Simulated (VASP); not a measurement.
# Nb3Cl8: structure and properties in VASP, part 3 of 7

Aim: relax Nb3Cl8, then compute properties on the relaxed cell. The start is a computed cell from the Materials Project.

VASP 6.6.1, plane waves and PAW; the level of theory is named at each step.

Still holding for the runs below: The k-mesh is coarse for a metal. The bonds form layers, held to each other by dispersion, which PBEsol lacks, so the spacing between them is unreliable.

So far. Step 2 (Relaxing cell and atoms (PBEsol)): It ends with a largest force of 0.004 eV/Å and a pressure of 0.00 GPa. The relaxed cell has a = 6.686, c = 12.642 Å (conventional setting).

## Step 3: Second relaxation

Level of this step: PBEsol; plane waves and PAW (Nb_sv, Cl) (VASP).

The basis stayed that of the start cell while the cell moved. A rerun from the cell reached resets it; the error of the finite cutoff stays.

INCAR reads:

```
SYSTEM = Nb3Cl8
PREC = Accurate
ENCUT = 400
EDIFF = 1E-06
NELM = 100
ISMEAR = 0
SIGMA = 0.05
LREAL = Auto
ALGO = Fast
GGA = PS
NBANDS = 117
LASPH = .TRUE.
LORBIT = 11
LWAVE = .FALSE.
LCHARG = .FALSE.
KPAR = 4
NCORE = 2
IBRION = 2
NSW = 60
ISIF = 3
EDIFFG = -0.01
```

POSCAR reads:

```
Nb3Cl8
1.0
    6.6855650458      0.0000000000      0.0000000000
   -3.3427825229      5.7898691683      0.0000000000
    0.0000000000      0.0000000000     12.6420887623
Nb Cl
6 16
Direct
    0.5273686815      0.0547373630      0.2454809153
    0.9452626370      0.4726313185      0.2454809153
    0.5273686815      0.4726313185      0.2454809153
    0.4726313185      0.9452626370      0.7545190847
    0.4726313185      0.5273686815      0.7545190847
    0.0547373630      0.5273686815      0.7545190847
    0.6666666700      0.3333333300      0.1029398267
    0.3333333300      0.6666666700      0.8970601733
    0.3333333300      0.6666666700      0.3508361438
    0.6666666700      0.3333333300      0.6491638562
    0.6707891619      0.8353945860      0.1399348958
    0.1646054140      0.8353945860      0.1399348958
    0.1646054140      0.3292108381      0.1399348958
    0.8353945860      0.1646054140      0.8600651042
    0.3292108381      0.1646054140      0.8600651042
    0.8353945860      0.6707891619      0.8600651042
    0.3381653616      0.1690826808      0.3747884694
    0.8309173192      0.1690826808      0.3747884694
    0.8309173192      0.6618346384      0.3747884694
    0.1690826808      0.8309173192      0.6252115306
    0.6618346384      0.8309173192      0.6252115306
    0.1690826808      0.3381653616      0.6252115306
```

KPOINTS reads:

```
Automatic mesh
0
Gamma
5 5 2
0 0 0
```

The projector-augmented-wave data sets are Nb_sv and Cl (PBE family, release 64).

Command:

```bash
mpirun -np 8 vasp_std
```

The program printed:

```text
[banner, memory and clock lines left out]
running    8 mpi-ranks, on    1 nodes
 distrk:  each k-point on    2 cores,    4 groups
 distr:  one band on    2 cores,    1 groups

 POSCAR found type information on POSCAR NbCl
 POSCAR found :  2 types and      22 ions
 [... a notice as in an earlier step ...]

 LDA part: xc-table for (Slater+PW92), standard interpolation
 POSCAR, INCAR and KPOINTS ok, starting setup
 FFT: planning ... GRIDC
 FFT: planning ... GRID_SOFT
 FFT: planning ... GRID
 WAVECAR not read
 entering main loop
       N       E                     dE             d eps       ncg     rms          rms(c)
DAV:   1     0.167208193877E+04    0.16721E+04   -0.84612E+04  2532   0.125E+03
DAV:   2     0.358855349102E+02   -0.16362E+04   -0.15873E+04  3217   0.419E+02
DAV:   3    -0.119474631858E+03   -0.15536E+03   -0.15315E+03  3032   0.118E+02
DAV:   4    -0.132265401742E+03   -0.12791E+02   -0.12732E+02  4144   0.360E+01
DAV:   5    -0.132963908366E+03   -0.69851E+00   -0.69722E+00  3675   0.579E+00    0.252E+01
RMM:   6    -0.127439008150E+03    0.55249E+01   -0.12990E+01  2922   0.992E+00    0.125E+01
RMM:   7    -0.127189413815E+03    0.24959E+00   -0.70614E+00  3411   0.581E+00    0.496E+00
RMM:   8    -0.127200491123E+03   -0.11077E-01   -0.98970E-01  3737   0.294E+00    0.102E+00
RMM:   9    -0.127223605256E+03   -0.23114E-01   -0.35492E-01  3993   0.135E+00    0.643E-01
RMM:  10    -0.127229823052E+03   -0.62178E-02   -0.12843E-01  3945   0.944E-01    0.381E-01
RMM:  11    -0.127238275796E+03   -0.84527E-02   -0.91712E-02  4071   0.657E-01    0.181E-01
RMM:  12    -0.127242430952E+03   -0.41552E-02   -0.43527E-02  4127   0.463E-01    0.164E-01
RMM:  13    -0.127244546847E+03   -0.21159E-02   -0.23325E-02  4103   0.352E-01    0.446E-02
RMM:  14    -0.127246033498E+03   -0.14867E-02   -0.15551E-02  4185   0.265E-01    0.494E-02
RMM:  15    -0.127246866862E+03   -0.83336E-03   -0.84911E-03  4185   0.204E-01    0.181E-02
RMM:  16    -0.127247423820E+03   -0.55696E-03   -0.57279E-03  4183   0.162E-01    0.145E-02
RMM:  17    -0.127247795719E+03   -0.37190E-03   -0.37731E-03  4116   0.129E-01    0.278E-02
RMM:  18    -0.127248034700E+03   -0.23898E-03   -0.24617E-03  4059   0.104E-01    0.511E-02
RMM:  19    -0.127248196516E+03   -0.16182E-03   -0.16597E-03  4033   0.846E-02    0.633E-02
RMM:  20    -0.127248302636E+03   -0.10612E-03   -0.11149E-03  4046   0.682E-02    0.681E-02
RMM:  21    -0.127248373714E+03   -0.71078E-04   -0.74655E-04  3998   0.558E-02    0.721E-02
WARNING in EDDRMM: call to ZHEGV failed, returncode =   6  3     26
RMM:  22    -0.127248420331E+03   -0.46617E-04   -0.52422E-04  3963   0.461E-02    0.724E-02
RMM:  23    -0.127248450845E+03   -0.30514E-04   -0.36335E-04  3856   0.382E-02    0.677E-02
WARNING in EDDRMM: call to ZHEGV failed, returncode =   6  3     29
WARNING in EDDRMM: call to ZHEGV failed, returncode =   8  4     45
RMM:  24    -0.127248470895E+03   -0.20050E-04   -0.24915E-04  3828   0.318E-02    0.646E-02
WARNING in EDDRMM: call to ZHEGV failed, returncode =   8  4     43
RMM:  25    -0.127248487792E+03   -0.16897E-04   -0.18764E-04  3635   0.261E-02    0.644E-02
WARNING in EDDRMM: call to ZHEGV failed, returncode =   6  3     49
WARNING in EDDRMM: call to ZHEGV failed, returncode =   6  3     69
RMM:  26    -0.127248500154E+03   -0.12362E-04   -0.13146E-04  3428   0.217E-02    0.673E-02
RMM:  27    -0.127248508900E+03   -0.87464E-05   -0.95557E-05  3056   0.181E-02    0.667E-02
RMM:  28    -0.127248516089E+03   -0.71891E-05   -0.73749E-05  2855   0.157E-02    0.688E-02
RMM:  29    -0.127248520878E+03   -0.47893E-05   -0.50646E-05  2594   0.137E-02    0.689E-02
RMM:  30    -0.127248524203E+03   -0.33242E-05   -0.40043E-05  2441   0.122E-02    0.696E-02
RMM:  31    -0.127248526977E+03   -0.27741E-05   -0.34179E-05  2530   0.116E-02    0.701E-02
RMM:  32    -0.127248529324E+03   -0.23477E-05   -0.24292E-05  2152   0.953E-03    0.706E-02
RMM:  33    -0.127248530751E+03   -0.14263E-05   -0.17307E-05  2183   0.847E-03    0.707E-02
RMM:  34    -0.127248531969E+03   -0.12187E-05   -0.13288E-05  2028   0.725E-03    0.711E-02
RMM:  35    -0.127248532793E+03   -0.82349E-06   -0.95613E-06  2003   0.676E-03
   1 F= -.12724853E+03 E0= -.12723457E+03  d E =-.127249E+03
 curvature:   0.00 expect dE= 0.000E+00 dE for cont linesearch  0.000E+00
 trial: gam= 0.00000 g(F)=  0.207E-04 g(S)=  0.290E-06 ort = 0.000E+00 (trialstep = 0.100E+01)
 search vector abs. value=  0.210E-04
 reached required accuracy - stopping structural energy minimisation
```

It took 6.1 min on 8 MPI ranks of Intel Xeon Platinum 8488C (Sapphire Rapids), shared host; peak memory 3.3 GiB; 48 min of CPU time.

OUTCAR, selected parts (step 3):

```text
  LATTYP: Found a hexagonal cell.
 ALAT       =     6.6855650458
 C/A-ratio  =     1.8909529226

The static configuration has the point symmetry D_3d.

 Found     10 irreducible k-points:

   ENCUT  =  400.0 eV  29.40 Ry    5.42 a.u.  10.90 10.90 20.62*2*pi/ulx,y,z

   NELECT =     190.0000    total number of electrons

 E-fermi :   5.3437

 k-point     1 :       0.0000    0.0000    0.0000
  band No.  band energies     occupation
    ...
     90       3.5859      2.00000
     91       4.0638      2.00000
     92       4.0638      2.00000
     93       4.1471      2.00000
     94       4.1471      2.00000
     95       5.3990      0.11729
     96       5.6242      0.00000
     97       6.2485      0.00000
     98       6.2492      0.00000
     99       6.2562      0.00000
    ...

 k-point     2 :       0.2000    0.0000    0.0000
  band No.  band energies     occupation
    ...
     91       4.0895      2.00000
     92       4.1191      2.00000
     93       4.1589      2.00000
     94       4.1972      2.00000
     95       5.3584      0.67661
     96       5.5316      0.00000
     97       6.2783      0.00000
     98       6.2825      0.00000
     99       6.2914      0.00000
    100       6.3331      0.00000
    ...

  Total       -0.0021445     -0.0021445     -0.0110874      0.0000000      0.0000000      0.0000000
  in kB       -0.0070212     -0.0070212     -0.0363008      0.0000000      0.0000000      0.0000000
  external PRESSURE =      -0.0167811 kB  Pullay stress =       0.0000000 kB

  energy-cutoff  :      400.00
  volume of cell :      489.36
      direct lattice vectors                 reciprocal lattice vectors
     6.685565046  0.000000000  0.000000000     0.149575988  0.086357737  0.000000000
    -3.342782523  5.789869168  0.000000000     0.000000000  0.172715474  0.000000000
     0.000000000  0.000000000 12.642088762     0.000000000  0.000000000  0.079100853

 POSITION                                       TOTAL-FORCE (eV/Angst)
 -----------------------------------------------------------------------------------
      3.34278      0.31692      3.10339        -0.000000      0.005981      0.002683
      4.73971      2.73647      3.10339        -0.005179     -0.002990      0.002683
      1.94585      2.73647      3.10339         0.005179     -0.002990      0.002683
      0.00000      5.47295      9.53870        -0.000000     -0.005981     -0.002683
      1.39693      3.05340      9.53870        -0.005179      0.002990     -0.002683
     -1.39693      3.05340      9.53870         0.005179      0.002990     -0.002683
      3.34278      1.92996      1.30137        -0.000000      0.000000     -0.000537
     -0.00000      3.85991     11.34071         0.000000      0.000000      0.000537
     -0.00000      3.85991      4.43530        -0.000000      0.000000      0.000210
      3.34278      1.92996      8.20679        -0.000000      0.000000     -0.000210
      1.69206      4.83683      1.76907         0.003100      0.001790      0.000242
     -1.69206      4.83683      1.76907        -0.003100      0.001790      0.000242
     -0.00000      1.90609      1.76907        -0.000000     -0.003580      0.000242
      5.03484      0.95304     10.87302         0.003100     -0.001790     -0.000242
      1.65072      0.95304     10.87302        -0.003100     -0.001790     -0.000242
      3.34278      3.88378     10.87302         0.000000      0.003580     -0.000242
      1.69562      0.97897      4.73811        -0.001869     -0.001079     -0.003322
      4.98995      0.97897      4.73811         0.001869     -0.001079     -0.003322
      3.34278      3.83194      4.73811        -0.000000      0.002158     -0.003322
     -1.64716      4.81090      7.90398        -0.001869      0.001079      0.003322
      1.64716      4.81090      7.90398         0.001869      0.001079      0.003322
      0.00000      1.95793      7.90398         0.000000     -0.002158      0.003322
 -----------------------------------------------------------------------------------
    total drift:                                0.000000      0.000000      0.000000

  FREE ENERGIE OF THE ION-ELECTRON SYSTEM (eV)
  ---------------------------------------------------
  free  energy   TOTEN  =      -127.2485327929 eV

  energy  without entropy=     -127.2205981649  energy(sigma->0) =     -127.23456548

 total charge
# of ion       s       p       d       tot
------------------------------------------
    1        2.144   6.019   2.470  10.633
    2        2.144   6.019   2.470  10.633
    3        2.144   6.019   2.470  10.633
    4        2.144   6.019   2.470  10.633
    5        2.144   6.019   2.470  10.633
    6        2.144   6.019   2.470  10.633
    7        1.597   3.472   0.000   5.070
    8        1.597   3.472   0.000   5.070
    9        1.589   3.503   0.000   5.092
   10        1.589   3.503   0.000   5.092
   11        1.590   3.508   0.000   5.098
   12        1.590   3.508   0.000   5.098
   13        1.590   3.508   0.000   5.098
   14        1.590   3.508   0.000   5.098
   15        1.590   3.508   0.000   5.098
   16        1.590   3.508   0.000   5.098
   17        1.596   3.496   0.000   5.092
   18        1.596   3.496   0.000   5.092
   19        1.596   3.496   0.000   5.092
   20        1.596   3.496   0.000   5.092
   21        1.596   3.496   0.000   5.092
   22        1.596   3.496   0.000   5.092
--------------------------------------------------
tot         38.354  92.089  14.821 145.264

[... 4 parts as in an earlier step ...]

[... 7 further parts left out ...]
```

Little changed from the start: no atom moved by 0.005 Å and no cell edge by 0.1 %.

Numbers from this step:

```yaml
free_energy_toten: -127.2485 eV
energy_at_zero_smearing: -127.2346 eV
fermi_energy: 5.344 eV
pressure: -0.001678 GPa
scf_cycles_over_all_ionic_steps: 35
```

It ends with a largest force of 0.007 eV/Å and a pressure of 0.00 GPa. The volume moved by under 0.01 %: the run met its threshold at the first step.

(Part 3 of 7 ends here.)

[Lines on the potential files, build, host, timing and source positions are cut from VASP's logs without a mark.]

[Logs are printed without paths, hosts, clocks, repeated set-up lines and the standing remarks that a program may print on its own settings, such as how far it seeks lower states.]

[Hosts, paths, dates, database ids (printed as entryN), source tags and the programs' standing remarks are cut or masked in the printed files.]

[A measured line is paired with the nearest computed mode of its activity, which favours agreement.]

[In band tables of VASP the shares of atoms and orbitals are scaled to a sum of 1 inside the atoms' spheres.]
